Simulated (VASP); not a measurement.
# K3Na (Pm-3m) in VASP: a series of runs

The runs below take K3Na through relaxation of cell and atoms, single point, with PBEsol.

Everything below comes from runs of VASP 6.6.1. Logs are shortened: lines on timing, memory, paths and dates and some standing lists are left out, and cuts for length are marked.

## Step 1: The cell of the first run

It takes space group Pm-3m (No. 221, cubic). The conventional cell has a = 6.369 Å, b = 6.369 Å, c = 6.369 Å, α = 90.00°, β = 90.00°, γ = 90.00°.

## Step 2: Relaxation of cell and atoms, PBEsol

File INCAR:

```
PREC = Accurate ; ENCUT = 600
EDIFF = 1E-6 ; ISMEAR = 0
SIGMA = 0.1 ; LREAL = F
LASPH = T ; NELM = 100
ALGO = Normal ; ISIF = 3
LWAVE = F ; LCHARG = F
GGA = PS ; IBRION = 2
NSW = 100 ; EDIFFG = -0.005
```

File KPOINTS:

```
regular mesh
0
Gamma
  8 8 8
```

File POSCAR:

```
K3Na
1.0
    6.3693231400      0.0000000000      0.0000000000
    0.0000000000      6.3693231400      0.0000000000
    0.0000000000      0.0000000000      6.3693231400
K Na
3 1
Direct
    0.0000000000      0.5000000000      0.5000000000
    0.5000000000      0.0000000000      0.5000000000
    0.5000000000      0.5000000000      0.0000000000
    0.0000000000      0.0000000000      0.0000000000
```

Potentials or basis: VASP PAW PBE potentials, release 64 (K_sv, Na_pv).

Command:

```bash
> cat potpaw_PBE.64/K_sv/POTCAR potpaw_PBE.64/Na_pv/POTCAR > POTCAR
> mpirun -np 1 vasp_std > vasp.out
```

OUTCAR:

```text
PREC = Accurate
   ENCUT = 600
   EDIFF = 1E-6
   ISMEAR = 0
   LREAL = F
   LASPH = T
   NELM = 100
   ISIF = 3
   GGA = PS
   IBRION = 2
   NSW = 100
   EDIFFG = -0.005

 ion  position               nearest neighbor table
   1  0.000  0.500  0.500-
   2  0.500  0.000  0.500-
   3  0.500  0.500  0.000-
   4  0.000  0.000  0.000-

  LATTYP: Found a simple cubic cell.
 ALAT       =     6.3693231400

  Lattice vectors:

 A1 = (   6.3693231400,   0.0000000000,   0.0000000000)
 A2 = (   0.0000000000,   6.3693231400,   0.0000000000)
 A3 = (   0.0000000000,   0.0000000000,   6.3693231400)

Analysis of symmetry for initial positions (statically):
=====================================================================
 Subroutine PRICEL returns:
 Original cell was already a primitive cell.

 Routine SETGRP: Setting up the symmetry group for a
 simple cubic supercell.

 Subroutine GETGRP returns: Found 48 space group operations
 (whereof 48 operations were pure point group operations)
 out of a pool of 48 trial point group operations.

The static configuration has the point symmetry O_h .

Analysis of symmetry for dynamics (positions and initial velocities):
=====================================================================
 Subroutine PRICEL returns:
 Original cell was already a primitive cell.

 Routine SETGRP: Setting up the symmetry group for a
 simple cubic supercell.

 Subroutine GETGRP returns: Found 48 space group operations
 (whereof 48 operations were pure point group operations)
 out of a pool of 48 trial point group operations.

The dynamic configuration has the point symmetry O_h .

 Subroutine INISYM returns: Found 48 space group operations
 (whereof 48 operations are pure point group operations),
 and found     1 'primitive' translations

----------------------------------------------------------------------------------------

                                     Primitive cell

  volume of cell :     258.3925

  direct lattice vectors                    reciprocal lattice vectors
     6.369323140  0.000000000  0.000000000     0.157002554  0.000000000  0.000000000
     0.000000000  6.369323140  0.000000000     0.000000000  0.157002554  0.000000000
     0.000000000  0.000000000  6.369323140     0.000000000  0.000000000  0.157002554

  length of vectors
     6.369323140  6.369323140  6.369323140     0.157002554  0.157002554  0.157002554

  position of ions in fractional coordinates (direct lattice)
     0.000000000  0.500000000  0.500000000
     0.500000000  0.000000000  0.500000000
     0.500000000  0.500000000  0.000000000
     0.000000000  0.000000000  0.000000000

  ion indices of the primitive-cell ions
   primitive index   ion index
                 1           1
                 2           2
                 3           3
                 4           4

----------------------------------------------------------------------------------------

 KPOINTS: regular mesh

Automatic generation of k-mesh.
 Grid dimensions read from file:
 generate k-points for:    8    8    8

 Generating k-lattice:

  Cartesian coordinates                     Fractional coordinates (reciprocal lattice)
     0.019625319  0.000000000  0.000000000     0.125000000  0.000000000  0.000000000
     0.000000000  0.019625319  0.000000000     0.000000000  0.125000000  0.000000000
     0.000000000  0.000000000  0.019625319     0.000000000  0.000000000  0.125000000

  Length of vectors
     0.019625319  0.019625319  0.019625319

  Shift w.r.t. Gamma in fractional coordinates (k-lattice)
     0.000000000  0.000000000  0.000000000

 Subroutine IBZKPT returns following result:
 ===========================================

 Found     35 irreducible k-points:

 Following reciprocal coordinates:
            Coordinates               Weight
  0.000000  0.000000  0.000000      1.000000
  0.125000  0.000000  0.000000      6.000000
  0.250000  0.000000  0.000000      6.000000
  0.375000  0.000000  0.000000      6.000000
  0.500000  0.000000  0.000000      3.000000
  0.125000  0.125000  0.000000     12.000000
[... 16 lines left out ...]
  0.375000  0.375000  0.125000     24.000000
  0.500000  0.375000  0.125000     24.000000
 [... further k-points ...]
   k-points           NKPTS =     35   k-points in BZ     NKDIM =     35   number of bands    NBANDS=     21
   number of dos      NEDOS =    301   number of ions     NIONS =      4
   total plane-waves  NPLWV = 157464
   dimension x,y,z NGX =    54 NGY =   54 NGZ =   54
   dimension x,y,z NGXF=   108 NGYF=  108 NGZF=  108
   ions per type =               3   1
   NGX,Y,Z   is equivalent  to a cutoff of  14.09, 14.09, 14.09 a.u.
   NGXF,Y,Z  is equivalent  to a cutoff of  28.19, 28.19, 28.19 a.u.
 SYSTEM =  unknown system
   PREC   = accura    normal or accurate (medium, high low for compatibility)
   ISTART =      0    job   : 0-new  1-cont  2-samecut
   ICHARG =      2    charge: 1-file 2-atom 10-const
   ISPIN  =      1    spin polarized calculation?
   LNONCOLLINEAR =      F non collinear calculations
   LSORBIT =      F    spin-orbit coupling
   LASPH  =      T    aspherical Exc in radial PAW
   ENCUT  =  600.0 eV  44.10 Ry    6.64 a.u.  12.72 12.72 12.72*2*pi/ulx,y,z
   NELM   =    100;   NELMIN=  2; NELMDL= -5     # of ELM steps
   EDIFF  = 0.1E-05   stopping-criterion for ELM
   LREAL  =      F    real-space projection
   EDIFFG = -.5E-02   stopping-criterion for IOM
   NSW    =    100    number of steps for IOM
   IBRION =      2    ionic relax: 0-MD 1-quasi-New 2-CG
   NFREE  =      1    steps in history (QN), initial steepest desc. (CG)
   ISIF   =      3    stress and relaxation
   ISYM   =      2    0-nonsym 1-usesym 2-fastsym
   POTIM  = 0.5000    time-step for ionic-motion
   TEBEG  =    0.0;   TEEND  =   0.0 temperature during run
   PSTRESS=    0.0 pullay stress
   NELECT =      34.0000    total number of electrons
   NUPDOWN=      -1.0000    fix difference up-down
   EMIN   =  10.00;   EMAX   =-10.00  energy-range for DOS
   EFERMI =   0.00;   METHOD = LEGACY
   ISMEAR =     0;   SIGMA  =   0.10  broadening in eV -4-tet -1-fermi 0-gaus
   EFERMI_NEDOS =   21; number of points for ismear=-14 and -15
   IALGO  =     38    algorithm
   IMIX   =      4    mixing-type and parameters
     AMIX     =   0.40;   BMIX     =  1.00
     AMIX_MAG =   1.60;   BMIX_MAG =  1.00
  volume/ion in A,a.u.               =      64.60       435.93
  Fermi-wavevector in a.u.,A,eV,Ry     =   0.832673  1.573524  9.433524  0.693344
  Thomas-Fermi vector in A             =   1.945768
   LORBIT       =      0    0 simple, 1 ext, 2 COOP (PROOUT), +10 PAW based schemes
   GGA     = PS    functional components
   LHFCALC =     F    Hartree Fock is set to
   AEXX    =    0.0000 exact exchange contribution
   IVDW    =     0    specifies the selected vdW correction
   LEPSILON=     F    determine dielectric tensor
   LRPA    =     F    only Hartree local field effects (RPA)
 conjugate gradient relaxation of ions
 non-spin polarized calculation
 Gauss-broadening in eV      SIGMA  =   0.10
  energy-cutoff  :      600.00
  volume of cell :      258.39
 maximum number of plane-waves:      8654
 NGX is ok and might be reduce to    54
   NGX = 25   NGY = 25   NGZ = 25

--------------------------------------- Ionic step        1  -------------------------------------------

 number of electron      33.9999991 magnetization

 Free energy of the ion-electron system (eV)
  ---------------------------------------------------
  ext. energy  EPLUGINS =         0.00000000
  ---------------------------------------------------
  free energy    TOTEN  =        -4.72871426 eV

  energy without entropy =       -4.71422978  energy(sigma->0) =       -4.72147202

------------------------ aborting loop because EDIFF is reached ----------------------------------------

  FORCE on cell =-STRESS in cart. coord.  units (eV):
  Direction    XX          YY          ZZ          XY          YZ          ZX
  --------------------------------------------------------------------------------------
  -------------------------------------------------------------------------------------
  Total       -0.3327840     -0.3327840     -0.3327840     -0.0000000      0.0000000      0.0000000
  in kB       -2.0634466     -2.0634466     -2.0634466     -0.0000000      0.0000000      0.0000000
  external PRESSURE =      -2.0634466 kB  Pullay stress =       0.0000000 kB
[... 99 lines left out ...]
  energy  without entropy=       -4.7222630843  energy(sigma->0) =       -4.72940249

--------------------------------------- Ionic step        4  -------------------------------------------

 number of electron      34.0000010 magnetization

 E-fermi :   0.0476     XC(G=0):  -6.0327

 val. band max:        0.0293904104   @ k =   0.2500   0.2500   0.0000
 cond. band min:       0.0678539180   @ k =   0.5000   0.5000   0.2500
 fundamental gap:      0.0384635075
 Fermi energy:         0.0475960791

 k-point     1 :       0.0000    0.0000    0.0000
  band No.  band energies     occupation
      1     -31.8360      2.00000
      2     -31.8258      2.00000
      3     -31.8258      2.00000
      4     -24.9270      2.00000
      5     -24.9270      2.00000
      6     -24.9270      2.00000
[... 602 lines left out ...]
  energy  without entropy=       -4.7208272109  energy(sigma->0) =       -4.72783294

--------------------------------------- Ionic step        5  -------------------------------------------

 number of electron      33.9999996 magnetization

 Free energy of the ion-electron system (eV)
  ---------------------------------------------------
  ext. energy  EPLUGINS =         0.00000000
  ---------------------------------------------------
  free energy    TOTEN  =        -4.73756588 eV

  energy without entropy =       -4.72339148  energy(sigma->0) =       -4.73047868

 E-fermi :  -0.0201     XC(G=0):  -5.9584

 val. band max:       -0.0383066478   @ k =   0.2500   0.2500   0.0000
 cond. band min:      -0.0071802433   @ k =   0.5000   0.5000   0.2500
 fundamental gap:      0.0311264045
 Fermi energy:        -0.0201287354

 k-point     1 :       0.0000    0.0000    0.0000
  band No.  band energies     occupation
      1     -31.9189      2.00000
      2     -31.9100      2.00000
      3     -31.9100      2.00000
      4     -25.0212      2.00000
      5     -25.0212      2.00000
      6     -25.0212      2.00000
[... 598 lines left out ...]
  FREE ENERGIE OF THE ION-ELECTRON SYSTEM (eV)
  ---------------------------------------------------
  free  energy   TOTEN  =        -4.7375658760 eV

  energy  without entropy=       -4.7233914809  energy(sigma->0) =       -4.73047868

 reached required accuracy - stopping structural energy minimisation
```

Run time: 13 min. Hardware: 1 thread of Intel Xeon Platinum 8375C at 2.90GHz (Ice Lake), shared host; peak memory 0.53 GiB.

What came out:

- Free energy: -4.7376 eV
- Relaxed volume: 61.27 Å³/atom
- Relaxed cell: a = 6.258 Å, b = 6.258 Å, c = 6.258 Å, α = 90.00°, β = 90.00°, γ = 90.00°
- Space group after relaxing (to 0.1 Å): Pm-3m (No. 221)
- Energy gained by relaxing: 2.2 meV/atom
- Ionic steps: 5
- Pressure after relaxing: 0.0 GPa
- Band gap on the k mesh: zero (bands 17 and 18 overlap by 0.98 eV)

Step by step:
```
step  energy change (eV)  largest force (eV/Å)  pressure (GPa)  volume (Å³)
   1              0.0000                0.0000           -0.21       258.39
   2             -0.0035                0.0000           -0.16       255.29
   3             -0.0078                0.0000           -0.08       249.50
   4             -0.0061                0.0000            0.13       238.17
   5             -0.0089                0.0000            0.00       245.08
```

Final structure:
```cif
data_structure
_symmetry_space_group_name_H-M 'P 1'
_symmetry_Int_Tables_number 1
_cell_length_a 6.2580
_cell_length_b 6.2580
_cell_length_c 6.2580
_cell_angle_alpha 90.000
_cell_angle_beta 90.000
_cell_angle_gamma 90.000
_cell_volume 245.08
loop_
_atom_site_label
_atom_site_type_symbol
_atom_site_fract_x
_atom_site_fract_y
_atom_site_fract_z
_atom_site_occupancy
K1 K 0.00000 0.50000 0.50000 1
K2 K 0.50000 0.00000 0.50000 1
K3 K 0.50000 0.50000 0.00000 1
Na1 Na 0.00000 0.00000 0.00000 1
```

Levels at points of the mesh, in eV from the Fermi level:
```csv
k point,band 15,band 16,band 17,band 18,band 19,band 20
"(0.00, 0.00, 0.00)",-15.41,-2.40,0.64,1.34,1.34,1.53
"(0.50, 0.00, 0.00)",-15.41,-1.41,-1.29,1.37,1.72,1.72
"(0.50, 0.50, 0.00)",-15.40,-0.61,-0.34,-0.34,-0.21,2.03
"(0.50, 0.50, 0.50)",-15.40,-0.15,0.59,0.59,0.59,0.61
```

Caveat: the PAW data sets were made with another functional, which shifts forces and pressure a little.

## Step 3: Single point, PBEsol

File INCAR:

```
PREC = Accurate
ENCUT = 520
EDIFF = 1E-6
ISMEAR = 0
SIGMA = 0.1
LREAL = False
LASPH = True
NELM = 100
ALGO = Normal
ISIF = 2
LWAVE = False
LCHARG = False
GGA = PS
NBANDS = 25
```

File KPOINTS:

```
regular mesh
0
Gamma
  4 4 4
```

POSCAR is that of step 2.

Potentials or basis: VASP PAW PBE potentials, release 64 (K_sv, Na_pv).

Command:

```bash
> cat potpaw_PBE.64/K_sv/POTCAR potpaw_PBE.64/Na_pv/POTCAR > POTCAR
> mpirun -np 1 vasp_std > vasp.out
```

OUTCAR:

```text
PREC = Accurate
   ENCUT = 520
   EDIFF = 1E-6
   ISMEAR = 0
   LREAL = False
   LASPH = True
   NELM = 100
   ISIF = 2
   GGA = PS

 ion  position               nearest neighbor table
   1  0.000  0.500  0.500-
   2  0.500  0.000  0.500-
   3  0.500  0.500  0.000-
   4  0.000  0.000  0.000-

  LATTYP: Found a simple cubic cell.
 ALAT       =     6.3693231400

  Lattice vectors:

 A1 = (   6.3693231400,   0.0000000000,   0.0000000000)
 A2 = (   0.0000000000,   6.3693231400,   0.0000000000)
 A3 = (   0.0000000000,   0.0000000000,   6.3693231400)

Analysis of symmetry for initial positions (statically):
=====================================================================
 Subroutine PRICEL returns:
 Original cell was already a primitive cell.

 Routine SETGRP: Setting up the symmetry group for a
 simple cubic supercell.

 Subroutine GETGRP returns: Found 48 space group operations
 (whereof 48 operations were pure point group operations)
 out of a pool of 48 trial point group operations.

The static configuration has the point symmetry O_h .

Analysis of symmetry for dynamics (positions and initial velocities):
=====================================================================
 Subroutine PRICEL returns:
 Original cell was already a primitive cell.

 Routine SETGRP: Setting up the symmetry group for a
 simple cubic supercell.

 Subroutine GETGRP returns: Found 48 space group operations
 (whereof 48 operations were pure point group operations)
 out of a pool of 48 trial point group operations.

The dynamic configuration has the point symmetry O_h .

[... 98 lines left out ...]
   NELECT =      34.0000    total number of electrons
   NUPDOWN=      -1.0000    fix difference up-down
   EMIN   =  10.00;   EMAX   =-10.00  energy-range for DOS
   EFERMI =   0.00;   METHOD = LEGACY
   ISMEAR =     0;   SIGMA  =   0.10  broadening in eV -4-tet -1-fermi 0-gaus
   EFERMI_NEDOS =   21; number of points for ismear=-14 and -15
   IALGO  =     38    algorithm
   IMIX   =      4    mixing-type and parameters
     AMIX     =   0.40;   BMIX     =  1.00
     AMIX_MAG =   1.60;   BMIX_MAG =  1.00
  volume/ion in A,a.u.               =      64.60       435.93
  Fermi-wavevector in a.u.,A,eV,Ry     =   0.832673  1.573524  9.433524  0.693344
  Thomas-Fermi vector in A             =   1.945768
   LORBIT       =      0    0 simple, 1 ext, 2 COOP (PROOUT), +10 PAW based schemes
   GGA     = PS    functional components
   LHFCALC =     F    Hartree Fock is set to
   AEXX    =    0.0000 exact exchange contribution
   IVDW    =     0    specifies the selected vdW correction
   LEPSILON=     F    determine dielectric tensor
   LRPA    =     F    only Hartree local field effects (RPA)
 non-spin polarized calculation
 Gauss-broadening in eV      SIGMA  =   0.10
  energy-cutoff  :      520.00
  volume of cell :      258.39
 maximum number of plane-waves:      6984
 NGX is ok and might be reduce to    48
   NGX = 23   NGY = 23   NGZ = 23

 number of electron      33.9999983 magnetization

 Free energy of the ion-electron system (eV)
  ---------------------------------------------------
  ext. energy  EPLUGINS =         0.00000000
  ---------------------------------------------------
  free energy    TOTEN  =        -4.68217076 eV

  energy without entropy =       -4.65839099  energy(sigma->0) =       -4.67028088

 E-fermi :  -0.1358     XC(G=0):  -5.8236

 val. band max:       -0.1574207759   @ k =   0.2500   0.2500   0.0000
 cond. band min:      -0.1356349314   @ k =   0.5000   0.5000   0.2500
 fundamental gap:      0.0217858445
 Fermi energy:        -0.1357681795

 k-point     1 :       0.0000    0.0000    0.0000
  band No.  band energies     occupation
      1     -32.0657      2.00000
      2     -32.0587      2.00000
      3     -32.0587      2.00000
      4     -25.2006      2.00000
      5     -25.2006      2.00000
      6     -25.2006      2.00000
[... 269 lines left out ...]
     24       4.0853      0.00000
     25       4.0951      0.00000

------------------------ aborting loop because EDIFF is reached ----------------------------------------

  FORCE on cell =-STRESS in cart. coord.  units (eV):
  Direction    XX          YY          ZZ          XY          YZ          ZX
  --------------------------------------------------------------------------------------
  -------------------------------------------------------------------------------------
  Total       -0.3258113     -0.3258113     -0.3258113     -0.0000000     -0.0000000     -0.0000000
  in kB       -2.0202117     -2.0202117     -2.0202117     -0.0000000     -0.0000000     -0.0000000
  external PRESSURE =      -2.0202117 kB  Pullay stress =       0.0000000 kB

 VOLUME and BASIS-vectors are now :
 -----------------------------------------------------------------------------
  energy-cutoff  :      520.00
  volume of cell :      258.39
      direct lattice vectors                 reciprocal lattice vectors
     6.369323140  0.000000000  0.000000000     0.157002554  0.000000000  0.000000000
     0.000000000  6.369323140  0.000000000     0.000000000  0.157002554  0.000000000
     0.000000000  0.000000000  6.369323140     0.000000000  0.000000000  0.157002554

 POSITION                                       TOTAL-FORCE (eV/Angst)
 -----------------------------------------------------------------------------------
      0.00000      3.18466      3.18466         0.000000      0.000000      0.000000
      3.18466      0.00000      3.18466         0.000000      0.000000      0.000000
      3.18466      3.18466      0.00000         0.000000      0.000000      0.000000
      0.00000      0.00000      0.00000         0.000000      0.000000      0.000000
 -----------------------------------------------------------------------------------
    total drift:                                0.000000     -0.000000     -0.000000

  FREE ENERGIE OF THE ION-ELECTRON SYSTEM (eV)
  ---------------------------------------------------
  free  energy   TOTEN  =        -4.6821707605 eV

  energy  without entropy=       -4.6583909938  energy(sigma->0) =       -4.67028088
```

OSZICAR:

```text
N       E                     dE             d eps       ncg     rms          rms(c)
DAV:   1     0.249606112573E+03    0.24961E+03   -0.15053E+04   556   0.112E+03
DAV:   2     0.170720049539E+02   -0.23253E+03   -0.22572E+03   525   0.318E+02
DAV:   3    -0.348328516604E+01   -0.20555E+02   -0.19850E+02   798   0.796E+01
DAV:   4    -0.463719358188E+01   -0.11539E+01   -0.11410E+01   752   0.159E+01
DAV:   5    -0.469434762485E+01   -0.57154E-01   -0.57135E-01   798   0.273E+00    0.364E+00
DAV:   6    -0.468505814545E+01    0.92895E-02   -0.20515E-02   717   0.911E-01    0.238E+00
DAV:   7    -0.468210339944E+01    0.29547E-02   -0.30114E-02   756   0.911E-01    0.205E-01
DAV:   8    -0.468213600584E+01   -0.32606E-04   -0.47030E-03   685   0.477E-01    0.726E-02
DAV:   9    -0.468216569396E+01   -0.29688E-04   -0.19189E-04   790   0.716E-02    0.383E-02
DAV:  10    -0.468217104129E+01   -0.53473E-05   -0.22877E-05   621   0.283E-02    0.616E-03
DAV:  11    -0.468217076046E+01    0.28083E-06   -0.27455E-06   684   0.123E-02
   1 F= -.46821708E+01 E0= -.46702809E+01  d E =-.237798E-01
```

Run time: 41 s. Hardware: 1 thread of Intel Xeon Platinum 8375C at 2.90GHz (Ice Lake), shared host; peak memory 0.3 GiB.

Results:

```
Free energy            : -4.6822 eV
Pressure               : -0.2 GPa
Band gap on the k mesh : zero (bands 17 and 18 overlap by 0.99 eV)
```

Caveat: the PAW data sets were made with another functional, which shifts forces and pressure a little.
